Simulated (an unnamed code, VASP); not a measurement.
## SiC (Moissanite 3C) in two plane-wave programs

Wanted: the spread between two codes on one cell, functional and k mesh. The structure shown is the end of the unnamed-code relaxation below.

Program: the unnamed code. Level of theory: plane waves, with VASP 6.6.1 beside it; HSE06. Results are calculated unless marked as measured.

## Step 1: The structure

It takes space group F-43m (No. 216, cubic). Conventional cell: a = 4.349 Å, b = 4.349 Å, c = 4.349 Å, α = 90.00°, β = 90.00°, γ = 90.00°. Nearest to Si lie 4 C at 1.88 Å. Nearest to C lie 4 Si at 1.88 Å. Farther neighbours are not listed.

Structure file:

```cif
data_structure
_symmetry_space_group_name_H-M 'F-43m'
_symmetry_Int_Tables_number 216
_cell_length_a 4.3493
_cell_length_b 4.3493
_cell_length_c 4.3493
_cell_angle_alpha 90.000
_cell_angle_beta 90.000
_cell_angle_gamma 90.000
_cell_volume 82.27
loop_
_atom_site_label
_atom_site_type_symbol
_atom_site_symmetry_multiplicity
_atom_site_Wyckoff_symbol
_atom_site_fract_x
_atom_site_fract_y
_atom_site_fract_z
_atom_site_occupancy
Si1 Si 4 a 0.00000 0.00000 0.00000 1
C1 C 4 d 0.25000 0.25000 0.75000 1
```

## Step 2: unnamed code: relaxation, HSE06

The unnamed code runs on its default PAW (the set named soft_2) files.

This run makes the geometry at which the two programs are then compared.

The input, input.yaml:

```yaml
crystal:
  lattice:
    - [0.0, 2.18986759, 2.18986759]
    - [2.18986759, 0.0, 2.18986759]
    - [2.18986759, 2.18986759, 0.0]
  atoms:
    - { symbol: Si, position: [0.0, 0.0, 0.0] }
    - { symbol: C, position: [0.25, 0.25, 0.25] }
kpoints:
  mp_grid: { grid: [6, 6, 6] }
hamiltonian:
  xc: hse06
scf:
  occupations: { method: fixed }
output:
  forces: true
  stress: true
  eigenvalues: true
relax:
  adjacent_minimum: "off"
  f_tol: 0.001
  max_steps: 60
  cell: { stress_tol: 0.01 }
```

Run with:

```
dft run input.yaml --threads 4 --pin off --max-ram 14336MiB --backend cpu --events-out ev --progress --plain --runs-dir out
```

Numbers of over 12 decimals in the logs are rounded to 6 here.

What it wrote:

```text
Engine: dft, aarch64-unknown-linux-gnu
Pseudopotentials: kind: paw
Pseudopotential: Si, paw, valence charge 4, recommended cutoff 420 eV (normal), Si.paw
Pseudopotential: C, paw, valence charge 4, recommended cutoff 420 eV (normal), C.paw
Functional definition: HSE06
  parameter a = 0.25
  parameter omega = 0.11/bohr
  exchange = pbe_x - a*pbe_x_sr(omega) + a*exact_x_sr(omega)
  correlation = pbe_c
davidson cushion auto → on  (no smearing: the cushion is to keep the highest requested band from converging to the state above it; pin scf.eigensolver.cushion to override)
Crystal: 2 atoms, lattice volume = 21.003 Å³
Basis set: ecut = 420 eV, 411 PW (Γ), exchange–correlation on 48×48×48 points (8 copies of the dense FFT grid, shifted against one another)
Bands: 8, of which v1, the nominal top of the filled ones, is band 4 counted from 1 (3 counted from 0)
Symmetry: 24 space group operations
Space group: F-43m (ITA 216), of the structure as read, at distance tolerance 2.8e-5 Å
k-points: 16 of 216 (time reversal used)
Non-local potential: Si, projectors of the file, l = 0: 2, l = 1: 2, l = 2: 2
Non-local potential: C, projectors of the file, l = 0: 2, l = 1: 2, l = 2: 1
PAW form: soft (Blöchl's): semilocal exchange-correlation on the pseudo side does not see the compensation charge
PAW frozen core: Si, regenerated for the run's functional, and the local potential with it (the file was generated under x = pbe(κ = 0.804, μ = 0.219515), c = pbe(β = 0.066725))
PAW frozen core: C, regenerated for the run's functional, and the local potential with it (the file was generated under x = pbe(κ = 0.804, μ = 0.219515), c = pbe(β = 0.066725))
PAW one-centre angular grid: Si, 110 points (default); XC on 64 Gauss nodes
PAW one-centre angular grid: C, 110 points (default); XC on 64 Gauss nodes
Initial density: superposition of atomic densities (neutral atoms: chi_scale 0, normalization atom), corrected by the library's trained network
Initial wavefunctions: pseudopotential atomic-orbital guess
Functional: x = pbe(κ = 0.804, μ = 0.219515), c = pbe(β = 0.066725), warm-up for x = pbe(κ = 0.804, μ = 0.219515) + 0.25 (exact − pbe) at short range (hse, ω = 0.207870 Å⁻¹), c = pbe(β = 0.066725); HSE06 as pw.x's `hse` composes it (authors' and Libxc's form: `xc: wpbeh`)
SCF iter   1: F=—  HF=-887.145888 eV  |F-HF|=—  |Δ(HF+E_count)|=         —  Δρ=1.62e-3  dr2=4.56e-4  ethr=1.77e-3  ⟨swp⟩=6.2  Hψ=668  notcnv=0
preconditioner: auto → none  [insulator: Δε(μ)=1.347 eV  Ē_g=13.905 eV  n_scr=0 (ndim 8)  ℏωp=22.9 eV  f_vac=0.000]
iter 2 solved again at ethr=3.63e-7 eV; its pass at ethr=5.70e-6 eV (dr2=2.90e-5 eV) is discarded
SCF iter   2: F=-887.145973 eV  HF=-887.145934 eV  |F-HF|=3.91e-5  |Δ(HF+E_count)|=   4.57e-5  Δρ=5.92e-4  dr2=2.94e-5  ethr=3.63e-7  ⟨swp⟩=2.0  Hψ=744  notcnv=0
SCF 1 stopped early in 2 iterations: F = -887.145973 eV  dr2 = 2.94e-5
  greatest PAW one-centre occupation: 0.643 electrons in one spin orbital (limit 2), on the C atom at site 1 (counted from 0), in its partial waves of l = 0
Initial density: handed on by an earlier stage of this run
Initial wavefunctions: those handed on with the density
Functional: x = pbe(κ = 0.804, μ = 0.219515) + 0.25 (exact − pbe) at short range (hse, ω = 0.207870 Å⁻¹), c = pbe(β = 0.066725); HSE06 as pw.x's `hse` composes it (authors' and Libxc's form: `xc: wpbeh`)
Exchange kernel: α = 0.2500, screened, ω = 0.2079 Å⁻¹, Wigner–Seitz truncation, v(0) = 1040.9571 eV·Å³, q-mesh 6×6×6, nearest image of the exchange supercell L = 18.58 Å, pair-density grid 12×12×12, without the augmentation charges, whose exchange is taken in its separable form by FFT convolution over the k-point mesh (sized by the pseudopotential files, 18×18×18 at the most), smooth part of the exact exchange by density-matrix convolution
Frozen-core exchange: fock
SCF iter   1: F=—  HF=-887.776403 eV  |F-HF|=—  |Δ(HF+E_count)|=         —  Δρ=5.54e-3  dr2=4.04e-3  ethr=3.67e-6  ⟨swp⟩=6.1  Hψ=681  notcnv=0
preconditioner: auto → none  [insulator: Δε(μ)=2.204 eV  Ē_g=15.843 eV  n_scr=0 (ndim 8)  ℏωp=22.9 eV  f_vac=0.000]
SCF iter   2: F=—  HF=-887.774812 eV  |F-HF|=—  |Δ(HF+E_count)|=   1.59e-3  Δρ=2.58e-3  dr2=8.98e-4  ethr=3.67e-6  ⟨swp⟩=3.0  Hψ=447  notcnv=0
SCF iter   3: F=—  HF=-887.776782 eV  |F-HF|=—  |Δ(HF+E_count)|=   1.97e-3  Δρ=7.18e-4  dr2=1.23e-4  ethr=3.67e-6  ⟨swp⟩=3.0  Hψ=388  notcnv=0
SCF iter   4: F=—  HF=-887.776746 eV  |F-HF|=—  |Δ(HF+E_count)|=   3.60e-5  Δρ=2.38e-4  dr2=1.45e-5  ethr=1.42e-6  ⟨swp⟩=3.0  Hψ=357  notcnv=0
SCF iter   5: F=-887.776760 eV  HF=-887.776761 eV  |F-HF|=4.97e-7  |Δ(HF+E_count)|=   1.45e-5  Δρ=9.17e-5  dr2=1.39e-6  ethr=1.54e-7  ⟨swp⟩=2.8  Hψ=341  notcnv=0
SCF 2 stopped early in 5 iterations: F = -887.776760 eV  dr2 = 1.39e-6
[...]
Crystal: 2 atoms, lattice volume = 20.568 Å³
Exchange kernel: α = 0.2500, screened, ω = 0.2079 Å⁻¹, Wigner–Seitz truncation, v(0) = 1040.5621 eV·Å³, q-mesh 6×6×6, nearest image of the exchange supercell L = 18.45 Å, pair-density grid 12×12×12, without the augmentation charges, whose exchange is taken in its separable form by FFT convolution over the k-point mesh (sized by the pseudopotential files, 18×18×18 at the most), smooth part of the exact exchange by density-matrix convolution
[...]
SCF 16 converged in 2 iterations: F = -887.783372 eV  dr2 = 4.12e-13
  Residual-converged pass: ⟨swp⟩=4.0  Hψ=363  notcnv=0  max |occ|·‖R‖ = 9.9e-9 eV (tolerance 1.0e-8 eV)  dr2=4.23e-13  dr2_onsite=4.15e-14  max |Δocc| = 0.0e0
hybrid outer 2: dexx = +2.178e-12 eV, tail = 9.71e-13 eV, Δε = 3.76e-6 eV (about 2.73e-7 eV left of the loop's levels)
relax step   6: F+E_penalty+E_count = -887.78337214 eV  Δ(F+E_penalty+E_count) = -6.005e-6 eV  max|allowed force component| = 1.156e-16 eV/Å  Δτ_max = 0.0000 Å  P = -0.000 GPa  Ω = 20.568 Å³  energy of the carried Pulay correction = +5.479e-6 eV  (8 SCF iters, accepted)
Exchange kernel: α = 0.2500, screened, ω = 0.2079 Å⁻¹, Wigner–Seitz truncation, v(0) = 1040.5621 eV·Å³, q-mesh 6×6×6, nearest image of the exchange supercell L = 18.45 Å, pair-density grid 12×12×12, without the augmentation charges, whose exchange is taken in its separable form by FFT convolution over the k-point mesh (sized by the pseudopotential files, 18×18×18 at the most), smooth part of the exact exchange by density-matrix convolution
Frozen-core exchange: fock
iter 1 solved again at ethr=1.00e-12 eV; its pass at ethr=1.00e-1 eV (dr2=3.65e-13 eV) is discarded
SCF iter   1: F=—  HF=-887.783372 eV  |F-HF|=—  |Δ(HF+E_count)|=         —  Δρ=9.47e-8  dr2=4.60e-13  ethr=1.00e-12  ⟨swp⟩=9.4  Hψ=1067  notcnv=0  reapply=5
preconditioner: auto → none  [insulator: Δε(μ)=2.556 eV  Ē_g=16.385 eV  n_scr=0 (ndim 8)  ℏωp=23.2 eV  f_vac=0.000]
SCF iter   2: F=-887.783372 eV  HF=-887.783372 eV  |F-HF|=0.00e0  |Δ(HF+E_count)|=  2.27e-13  Δρ=4.73e-8  dr2=1.39e-13  ethr=1.00e-12  ⟨swp⟩=2.0  Hψ=320  notcnv=0
SCF 17 converged in 2 iterations: F = -887.783372 eV  dr2 = 1.39e-13
hybrid outer 1: dexx = +7.105e-15 eV, tail = 2.25e-13 eV
Exchange kernel: α = 0.2500, screened, ω = 0.2079 Å⁻¹, Wigner–Seitz truncation, v(0) = 1040.5621 eV·Å³, q-mesh 6×6×6, nearest image of the exchange supercell L = 18.45 Å, pair-density grid 12×12×12, without the augmentation charges, whose exchange is taken in its separable form by FFT convolution over the k-point mesh (sized by the pseudopotential files, 18×18×18 at the most), smooth part of the exact exchange by density-matrix convolution
Frozen-core exchange: fock
SCF iter   1: F=—  HF=-887.783372 eV  |F-HF|=—  |Δ(HF+E_count)|=         —  Δρ=4.81e-8  dr2=1.04e-13  ethr=1.00e-12  ⟨swp⟩=8.8  Hψ=615  notcnv=0
preconditioner: auto → none  [insulator: Δε(μ)=2.225 eV  Ē_g=16.056 eV  n_scr=0 (ndim 8)  ℏωp=23.2 eV  f_vac=0.000]
SCF iter   2: F=-887.783372 eV  HF=-887.783372 eV  |F-HF|=0.00e0  |Δ(HF+E_count)|=  2.27e-13  Δρ=2.40e-8  dr2=2.54e-14  ethr=1.00e-12  ⟨swp⟩=2.0  Hψ=320  notcnv=0
SCF 18 converged in 2 iterations: F = -887.783372 eV  dr2 = 2.54e-14
  Residual-converged pass: ⟨swp⟩=2.0  Hψ=256  notcnv=0  max |occ|·‖R‖ = 7.5e-9 eV (tolerance 1.0e-8 eV)  dr2=2.55e-14  dr2_onsite=3.08e-15  max |Δocc| = 0.0e0
hybrid outer 2: dexx = -7.105e-15 eV, tail = 5.69e-14 eV, Δε = 3.77e-8 eV (about 1.51e-7 eV left of the loop's levels)
relax step   7: F+E_penalty+E_count = -887.78337214 eV  Δ(F+E_penalty+E_count) = -3.411e-13 eV  max|allowed force component| = 1.735e-16 eV/Å  Δτ_max = 0.0000 Å  P = -0.000 GPa  Ω = 20.568 Å³  stress off target by 2.97e-4 GPa  SCF on the basis re-selected at this cell (its energy is not comparable with the rows above)  (4 SCF iters)
basis re-selected at this cell: Δ(F+E_penalty+E_count) = -3.411e-13 eV, ΔP = -0.000 GPa vs the last step (what re-selecting the basis moved, of the pressure what is left beyond the Pulay correction that the steps carried, after the strain that the cell walked since its last selection, with what the two solves' SCF thresholds leave and, on support functions, any second-order correction that the steps lacked; it is no  [...]
hybrid SCF converged: 2 outer / 4 inner (+0 warm-up), last move |dexx| = 7.11e-15 eV, tail = 5.69e-14 eV
Stability not checked: this state was not tested for a lower state beside it, because the functional holds exact exchange (a hybrid, or Hartree-Fock), whose exchange loop this test does not read (fock_operator; see scf.lower_state_search)
Free energy (F): -887.783372 eV
Frozen-core exchange: fock
Harris-Foulkes:  -887.783372 eV  (|F-HF|=0.00e0)
Internal energy: -887.783372 eV  (E = F + TS)
E sigma→0 (E₀):  -887.783372 eV
Fermi energy:    8.949591 eV
--- Per-component energies (eV) ---
  E_band       = 19.628364
  E_kinetic    = 136.078485
  E_local      = -102.988278  (includes V_loc(G=0)·N_el)
  E_nonlocal   = 50.636627
  E_hartree    = 32.110432
  E_xc         = -85.805149
  E_vxc        = -88.459181  (∫ρ·V_xc dr)
  E_exx        = -15.232187  (= α·E_x^exact, valence–valence)
  E_paw        = -617.150741  (= ΣΔE_a)
  E_vpaw       = -9.395793  (= ΣTr[D̂ρ^β])
  E_aug_tail   = 0.000014  (compensation charges beyond the density's cutoff)
  E_ewald      = -285.356239
  E_core_change = -0.076335  (= ΣΔE_core)
  E_smearing   = -0.000000  (= −TS)
  E_closure    = 0.000000  (closes the sum)
  Σ components = -887.783372   (vs F -887.783372, Δ=0.00e0)
--- Forces (eV/Å), atoms counted from 1 ---
  atom   1  Si     0.00000000    -0.00000000    -0.00000000
  atom   2  C     -0.00000000     0.00000000     0.00000000
  max |Σ_I F_I| component: 7.86e-17 eV/Å
--- Stress (GPa, compression-positive) ---
       -0.000297       0.000000       0.000000
        0.000000      -0.000297       0.000000
       -0.000000       0.000000      -0.000297
  P = ⅓ Tr σ = -0.0003 GPa (-0.003 kbar)
--- Band table (eV; the first three rows and the last of 16) ---
  k-point 0: bands = ["-8.0741", "8.9496", "8.9496", "8.9496", "16.5418", "17.5923", "17.5923", "17.5923"]
  k-point 1: bands = ["-7.4857", "6.3669", "8.5921", "8.5921", "16.5992", "18.1576", "18.1576", "18.7863"]
  k-point 2: bands = ["-5.8217", "2.1589", "8.0261", "8.0261", "15.9008", "17.9182", "17.9182", "20.4424"]
  k-point 15: bands = ["-2.4577", "0.9706", "4.0144", "4.2045", "13.9755", "17.3104", "21.4087", "22.8634"]
--- Relaxed structure (5 steps of the walk, 5 accepted, 2 SCFs on fresh bases) ---
  F+E_penalty+E_count = -887.78337214 eV   max|allowed force component| = 1.735e-16 eV/Å   (the final SCF, on the basis selected at the relaxed cell)
  cell:  # Å, volume = 20.5677 Å³
    - [0, 2.174629, 2.174629]
    - [2.174629, 0, 2.174629]
    - [2.174629, 2.174629, 0]
  atoms:
    - { symbol: Si, position: [0, 0, 0] }
    - { symbol: C, position: [0.250000, 0.250000, 0.250000] }
```

It took 15 s on 4 threads of Arm Neoverse V2, shared host; peak memory 0.61 GiB.

(Continued in part 2 of 2.)

[Lines on the potential files, build, host, timing and source positions are cut from VASP's logs without a mark.]

[Logs are printed without paths, hosts, clocks, repeated set-up lines and the standing remarks that a program may print on its own settings, such as how far it seeks lower states.]

[Hosts, paths, dates, database ids (printed as entryN), source tags and the programs' standing remarks are cut or masked in the printed files.]

[VASP runs that did not converge can be left out without a line of their own.]
